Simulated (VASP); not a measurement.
# YbZn (Pm-3m) in VASP: further runs

Runs on YbZn. Level: r2SCAN. Tasks: single point.

Program: VASP 6.6.1. These are calculated values, not measurements. Logs are shortened: lines on timing, memory, paths and dates and some standing lists are left out, and cuts for length are marked.

## Step 1: The cell of the first run

Symmetry: Pm-3m, No. 221, cubic system. The conventional cell has a = 3.530 Å, b = 3.530 Å, c = 3.530 Å, α = 90.00°, β = 90.00°, γ = 90.00°. Yb (site symmetry m-3m) has 8 Zn at 3.06 Å and 6 Yb at 3.53 Å within 4.0 Å. Within 4.0 Å of Zn (site symmetry m-3m) lie 8 Yb at 3.06 Å and 6 Zn at 3.53 Å.

## Step 2: Single point, r2SCAN

The input, POSCAR:

```
YbZn
1.0
    3.5295248503      0.0000000000      0.0000000000
    0.0000000000      3.5295248503      0.0000000000
    0.0000000000      0.0000000000      3.5295248503
Yb Zn
1 1
Direct
    0.0000000000      0.0000000000      0.0000000000
    0.5000000000      0.5000000000      0.5000000000
```

The input, INCAR.step1:

```
SYSTEM = YbZn
ALGO = Normal
EDIFF = 1E-4
ENCUT = 520
GGA = PE
ISMEAR = -1
LASPH = .True.
LCHARG = .False.
LREAL = .False.
LWAVE = .True.
NBANDS = 25
NELM = 60
PREC = Accurate
SIGMA = 0.15
```

The input, INCAR.step2:

```
SYSTEM = YbZn
ALGO = Normal
EDIFF = 1E-7
ENCUT = 520
ISIF = 2
ISMEAR = -1
ISTART = 1
LASPH = .True.
LCHARG = .False.
LMIXTAU = .True.
LREAL = .False.
LWAVE = .False.
METAGGA = R2SCAN
NBANDS = 25
NELM = 60
PREC = Accurate
SIGMA = 0.15
```

The input, KPOINTS:

```
k-points
0
Gamma
  6 6 6
  0 0 0
```

Potentials or basis: VASP PAW PBE potentials, release 64 (Yb, Zn).

Run with:

```bash
$ cat potpaw_PBE.64/Yb/POTCAR potpaw_PBE.64/Zn/POTCAR > POTCAR
$ cp INCAR.step1 INCAR
$ mpirun -np 1 vasp_std > vasp.out
$ cp INCAR.step2 INCAR
$ mpirun -np 1 vasp_std > vasp.out
```

OUTCAR:

```text
SYSTEM = YbZn
   EDIFF = 1E-7
   ENCUT = 520
   ISIF = 2
   ISMEAR = -1
   ISTART = 1
   LASPH = .True.
   LREAL = .False.
   METAGGA = R2SCAN
   NELM = 60
   PREC = Accurate

 ion  position               nearest neighbor table
   1  0.000  0.000  0.000-   2 3.06   2 3.06   2 3.06   2 3.06   2 3.06   2 3.06   2 3.06   2 3.06

   2  0.500  0.500  0.500-   1 3.06   1 3.06   1 3.06   1 3.06   1 3.06   1 3.06   1 3.06   1 3.06

  LATTYP: Found a simple cubic cell.
 ALAT       =     3.5295248503

  Lattice vectors:

 A1 = (   3.5295248503,   0.0000000000,   0.0000000000)
 A2 = (   0.0000000000,   3.5295248503,   0.0000000000)
 A3 = (   0.0000000000,   0.0000000000,   3.5295248503)

Analysis of symmetry for initial positions (statically):
=====================================================================
 Subroutine PRICEL returns:
 Original cell was already a primitive cell.

 Routine SETGRP: Setting up the symmetry group for a
 simple cubic supercell.

 Subroutine GETGRP returns: Found 48 space group operations
 (whereof 48 operations were pure point group operations)
 out of a pool of 48 trial point group operations.

The static configuration has the point symmetry O_h .

Analysis of symmetry for dynamics (positions and initial velocities):
=====================================================================
 Subroutine PRICEL returns:
 Original cell was already a primitive cell.

 Routine SETGRP: Setting up the symmetry group for a
 simple cubic supercell.

 Subroutine GETGRP returns: Found 48 space group operations
 (whereof 48 operations were pure point group operations)
 out of a pool of 48 trial point group operations.

The dynamic configuration has the point symmetry O_h .

 Subroutine INISYM returns: Found 48 space group operations
 (whereof 48 operations are pure point group operations),
 and found     1 'primitive' translations

----------------------------------------------------------------------------------------

                                     Primitive cell

  volume of cell :      43.9692

  direct lattice vectors                    reciprocal lattice vectors
     3.529524850  0.000000000  0.000000000     0.283324255  0.000000000  0.000000000
     0.000000000  3.529524850  0.000000000     0.000000000  0.283324255  0.000000000
     0.000000000  0.000000000  3.529524850     0.000000000  0.000000000  0.283324255

  length of vectors
     3.529524850  3.529524850  3.529524850     0.283324255  0.283324255  0.283324255

  position of ions in fractional coordinates (direct lattice)
     0.000000000  0.000000000  0.000000000
     0.500000000  0.500000000  0.500000000

  ion indices of the primitive-cell ions
   primitive index   ion index
                 1           1
                 2           2

----------------------------------------------------------------------------------------

 KPOINTS: k-points

Automatic generation of k-mesh.
 Grid dimensions read from file:
 generate k-points for:    6    6    6

 Generating k-lattice:

  Cartesian coordinates                     Fractional coordinates (reciprocal lattice)
     0.047220709  0.000000000  0.000000000     0.166666667  0.000000000  0.000000000
     0.000000000  0.047220709  0.000000000     0.000000000  0.166666667  0.000000000
     0.000000000  0.000000000  0.047220709     0.000000000  0.000000000  0.166666667

  Length of vectors
     0.047220709  0.047220709  0.047220709

  Shift w.r.t. Gamma in fractional coordinates (k-lattice)
     0.000000000  0.000000000  0.000000000

 Subroutine IBZKPT returns following result:
 ===========================================

 Found     20 irreducible k-points:

 Following reciprocal coordinates:
            Coordinates               Weight
  0.000000  0.000000  0.000000      1.000000
  0.166667  0.000000  0.000000      6.000000
  0.333333  0.000000  0.000000      6.000000
  0.500000  0.000000  0.000000      3.000000
  0.166667  0.166667  0.000000     12.000000
  0.333333  0.166667  0.000000     24.000000
[... 12 lines left out ...]
  0.500000  0.500000  0.333333      6.000000
  0.500000  0.500000  0.500000      1.000000
   k-points           NKPTS =     20   k-points in BZ     NKDIM =     20   number of bands    NBANDS=     25
   number of dos      NEDOS =    301   number of ions     NIONS =      2
   total plane-waves  NPLWV =  21952
   dimension x,y,z NGX =    28 NGY =   28 NGZ =   28
   dimension x,y,z NGXF=    56 NGYF=   56 NGZF=   56
   ions per type =               1   1
   NGX,Y,Z   is equivalent  to a cutoff of  13.19, 13.19, 13.19 a.u.
   NGXF,Y,Z  is equivalent  to a cutoff of  26.38, 26.38, 26.38 a.u.
 SYSTEM =  YbZn
   PREC   = accura    normal or accurate (medium, high low for compatibility)
   ISTART =      1    job   : 0-new  1-cont  2-samecut
   ICHARG =      0    charge: 1-file 2-atom 10-const
   ISPIN  =      1    spin polarized calculation?
   LNONCOLLINEAR =      F non collinear calculations
   LSORBIT =      F    spin-orbit coupling
   LASPH  =      T    aspherical Exc in radial PAW
   ENCUT  =  520.0 eV  38.22 Ry    6.18 a.u.   6.56  6.56  6.56*2*pi/ulx,y,z
   NELM   =     60;   NELMIN=  2; NELMDL=  0     # of ELM steps
   EDIFF  = 0.1E-06   stopping-criterion for ELM
   LREAL  =      F    real-space projection
   EDIFFG = 0.1E-05   stopping-criterion for IOM
   NSW    =      0    number of steps for IOM
   IBRION =     -1    ionic relax: 0-MD 1-quasi-New 2-CG
   NFREE  =      0    steps in history (QN), initial steepest desc. (CG)
   ISIF   =      2    stress and relaxation
   ISYM   =      2    0-nonsym 1-usesym 2-fastsym
   POTIM  = 0.5000    time-step for ionic-motion
   TEBEG  =    0.0;   TEEND  =   0.0 temperature during run
   PSTRESS=    0.0 pullay stress
   NELECT =      36.0000    total number of electrons
   NUPDOWN=      -1.0000    fix difference up-down
   EMIN   =  10.00;   EMAX   =-10.00  energy-range for DOS
   EFERMI =   0.00;   METHOD = LEGACY
   ISMEAR =    -1;   SIGMA  =   0.15  broadening in eV -4-tet -1-fermi 0-gaus
   EFERMI_NEDOS =   21; number of points for ismear=-14 and -15
   IALGO  =     38    algorithm
   IMIX   =      4    mixing-type and parameters
     AMIX     =   0.40;   BMIX     =  1.00
     AMIX_MAG =   1.60;   BMIX_MAG =  1.00
  volume/ion in A,a.u.               =      21.98       148.36
  Fermi-wavevector in a.u.,A,eV,Ry     =   1.531532  2.894176 31.913695  2.345590
  Thomas-Fermi vector in A             =   2.638864
   LORBIT       =      0    0 simple, 1 ext, 2 COOP (PROOUT), +10 PAW based schemes
   METAGGA = R2SCAN    functional components
   LHFCALC =     F    Hartree Fock is set to
   AEXX    =    0.0000 exact exchange contribution
   IVDW    =     0    specifies the selected vdW correction
   LEPSILON=     F    determine dielectric tensor
   LRPA    =     F    only Hartree local field effects (RPA)
 non-spin polarized calculation
  energy-cutoff  :      520.00
  volume of cell :       43.97
 maximum number of plane-waves:      1213
 NGX is ok and might be reduce to    28
   NGX = 13   NGY = 13   NGZ = 13

 number of electron      36.0000046 magnetization

 Free energy of the ion-electron system (eV)
  ---------------------------------------------------
  ext. energy  EPLUGINS =         0.00000000
  ---------------------------------------------------
  free energy    TOTEN  =       -45.31058846 eV

  energy without entropy =      -45.07226682  energy(sigma->0) =      -45.19142764

 E-fermi :   2.2444     XC(G=0): -11.7294

 val. band max:        1.9848012477   @ k =   0.5000   0.5000   0.1667
 cond. band min:       2.2624443917   @ k =   0.3333   0.3333   0.1667
 fundamental gap:      0.2776431441
 Fermi energy:         2.2443892792

 k-point     1 :       0.0000    0.0000    0.0000
  band No.  band energies     occupation
      1     -51.0681      2.00000
      2     -22.6109      2.00000
      3     -22.6109      2.00000
      4     -22.6109      2.00000
      5      -5.4805      2.00000
      6      -5.2226      2.00000
[... 17 lines left out ...]
     24       8.7348      0.00000
     25       8.7348      0.00000

 k-point     2 :       0.1667    0.0000    0.0000
  band No.  band energies     occupation
      1     -51.0653      2.00000
      2     -22.6893      2.00000
      3     -22.6041      2.00000
      4     -22.6041      2.00000
      5      -5.2080      2.00000
      6      -5.1866      2.00000
[... 17 lines left out ...]
     24      10.1294      0.00000
     25      10.1294      0.00000

 k-point     3 :       0.3333    0.0000    0.0000
  band No.  band energies     occupation
      1     -51.0597      2.00000
      2     -22.8422      2.00000
      3     -22.5906      2.00000
      4     -22.5906      2.00000
      5      -5.1789      2.00000
      6      -5.0917      2.00000
[... 17 lines left out ...]
     24      11.7747      0.00000
     25      12.1062      0.00000

 k-point     4 :       0.5000    0.0000    0.0000
  band No.  band energies     occupation
      1     -51.0568      2.00000
      2     -22.9167      2.00000
      3     -22.5837      2.00000
      4     -22.5837      2.00000
      5      -5.1643      2.00000
      6      -5.0481      2.00000
[... 17 lines left out ...]
     24      10.9659      0.00000
     25      12.9705      0.00000
[... 365 lines left out ...]
 k-point    18 :       0.5000    0.3333    0.3333
  band No.  band energies     occupation
      1     -51.0405      2.00000
      2     -22.8485      2.00000
      3     -22.7732      2.00000
      4     -22.7681      2.00000
      5      -5.1477      2.00000
      6      -5.0964      2.00000
[... 17 lines left out ...]
     24      10.6258      0.00000
     25      12.7154      0.00000

 k-point    19 :       0.5000    0.5000    0.3333
  band No.  band energies     occupation
      1     -51.0378      2.00000
      2     -22.8381      2.00000
      3     -22.8381      2.00000
      4     -22.7615      2.00000
      5      -5.1380      2.00000
      6      -5.1039      2.00000
[... 17 lines left out ...]
     24      10.5415      0.00000
     25      11.0756      0.00000

 k-point    20 :       0.5000    0.5000    0.5000
  band No.  band energies     occupation
      1     -51.0351      2.00000
      2     -22.8284      2.00000
      3     -22.8284      2.00000
      4     -22.8284      2.00000
      5      -5.1099      2.00000
      6      -5.1099      2.00000
[... 17 lines left out ...]
     24      10.5907      0.00000
     25      10.5907      0.00000

------------------------ aborting loop because EDIFF is reached ----------------------------------------

  FORCE on cell =-STRESS in cart. coord.  units (eV):
  Direction    XX          YY          ZZ          XY          YZ          ZX
  --------------------------------------------------------------------------------------
  -------------------------------------------------------------------------------------
  Total        0.2056455      0.2056455      0.2056455      0.0000000      0.0000000     -0.0000000
  in kB        7.4934386      7.4934386      7.4934386      0.0000000      0.0000000     -0.0000000
  external PRESSURE =       7.4934386 kB  Pullay stress =       0.0000000 kB

 VOLUME and BASIS-vectors are now :
 -----------------------------------------------------------------------------
  energy-cutoff  :      520.00
  volume of cell :       43.97
      direct lattice vectors                 reciprocal lattice vectors
     3.529524850  0.000000000  0.000000000     0.283324255  0.000000000  0.000000000
     0.000000000  3.529524850  0.000000000     0.000000000  0.283324255  0.000000000
     0.000000000  0.000000000  3.529524850     0.000000000  0.000000000  0.283324255

 POSITION                                       TOTAL-FORCE (eV/Angst)
 -----------------------------------------------------------------------------------
      0.00000      0.00000      0.00000         0.000000      0.000000      0.000000
      1.76476      1.76476      1.76476         0.000000      0.000000      0.000000
 -----------------------------------------------------------------------------------
    total drift:                               -0.000000      0.000000      0.000000

  FREE ENERGIE OF THE ION-ELECTRON SYSTEM (eV)
  ---------------------------------------------------
  free  energy   TOTEN  =       -45.3105884638 eV

  energy  without entropy=      -45.0722668236  energy(sigma->0) =      -45.19142764
```

It took 2.4 min on 1 thread of Intel Xeon 6975P-C, shared host; peak memory 0.19 GiB.

Results:

```
Free energy            : -45.3106 eV
Pressure               : 0.7 GPa
Band gap on the k mesh : zero (band 18 reaches 3.39 eV, above the bottom of band 19 at 1.66 eV)
```

Caveat: the PAW data sets were made with another functional, which shifts forces and pressure a little; spin-orbit coupling is left out, which moves the levels of the heavy elements; without U or exact exchange the f levels are misplaced, which can shift volumes. Spin polarisation is off, so any magnetic state and its effect on volume and gap are missing.

## Step 3: Single point, r2SCAN

This run uses another cell than the first one, of 22.62 Å³/atom, 1.029 times its volume.

The input, POSCAR:

```
YbZn
1.0
    3.5633022601      0.0000000000      0.0000000000
    0.0000000000      3.5633022601      0.0000000000
    0.0000000000      0.0000000000      3.5633022601
Yb Zn
1 1
Direct
    0.0000000000      0.0000000000      0.0000000000
    0.5000000000      0.5000000000      0.5000000000
```

The input, INCAR.step1:

```
SYSTEM = YbZn
PREC     = Accurate       ! precision mode
ENCUT    = 520            ! plane-wave cutoff, eV
ISMEAR   = -1             ! smearing method
SIGMA    = 0.15           ! smearing width, eV
LREAL    = .FALSE.        ! projectors in reciprocal space
LASPH    = .TRUE.         ! aspherical terms in the spheres
NELM     = 80             ! most SCF steps
NBANDS   = 25             ! bands
GGA      = PE             ! functional
ALGO     = Normal         ! electronic algorithm
EDIFF    = 1E-4           ! SCF threshold, eV
LWAVE    = .TRUE.         ! write WAVECAR
LCHARG   = .FALSE.        ! write CHGCAR
```

The input, INCAR.step2:

```
SYSTEM = YbZn
PREC     = Accurate       ! precision mode
ENCUT    = 520            ! plane-wave cutoff, eV
EDIFF    = 1E-6           ! SCF threshold, eV
ISMEAR   = -1             ! smearing method
SIGMA    = 0.15           ! smearing width, eV
LREAL    = .FALSE.        ! projectors in reciprocal space
LASPH    = .TRUE.         ! aspherical terms in the spheres
NELM     = 80             ! most SCF steps
ALGO     = Normal         ! electronic algorithm
ISIF     = 2              ! what is computed and relaxed
LWAVE    = .FALSE.        ! write WAVECAR
LCHARG   = .FALSE.        ! write CHGCAR
METAGGA  = R2SCAN         ! meta-GGA
LMIXTAU  = .TRUE.       
NBANDS   = 25             ! bands
ISTART   = 1
```

The input, KPOINTS:

```
Automatic mesh
0
G
  6 6 6
  0 0 0
```

Potentials or basis: VASP PAW PBE potentials, release 64 (Yb, Zn).

Run with:

```bash
$ cat potpaw_PBE.64/Yb/POTCAR potpaw_PBE.64/Zn/POTCAR > POTCAR
$ cp INCAR.step1 INCAR
$ mpirun -np 1 vasp_std > vasp.out
$ cp INCAR.step2 INCAR
$ mpirun -np 1 vasp_std > vasp.out
```

Run time: 2 min. Hardware: 1 thread of Intel Xeon 6975P-C, shared host; peak memory 0.19 GiB.

The run converged. Its results:

```yaml
Free_energy: -45.3116 eV
Pressure: -0.6 GPa
Band_gap_on_the_k_mesh: zero (band 18 reaches 3.29 eV, above the bottom of band 19 at 1.52 eV)
```

Levels at points of the mesh, in eV from the Fermi level:
```tsv
k point	band 15	band 16	band 17	band 18	band 19	band 20	band 21	band 22
(0.00, 0.00, 0.00)	-0.65	-0.65	-0.64	1.17	1.17	5.20	5.20	5.20
(0.50, 0.00, 0.00)	-0.64	-0.64	-0.59	-0.59	1.88	2.59	2.59	6.59
(0.50, 0.50, 0.00)	-0.67	-0.59	-0.58	-0.01	-0.01	0.85	4.45	4.45
(0.50, 0.50, 0.50)	-0.67	-0.67	-0.59	-0.59	-0.59	0.40	5.73	5.73
```

Caveat: the PAW data sets were made with another functional, which shifts forces and pressure a little; spin-orbit coupling is left out, which moves the levels of the heavy elements; without U or exact exchange the f levels are misplaced, which can shift volumes.
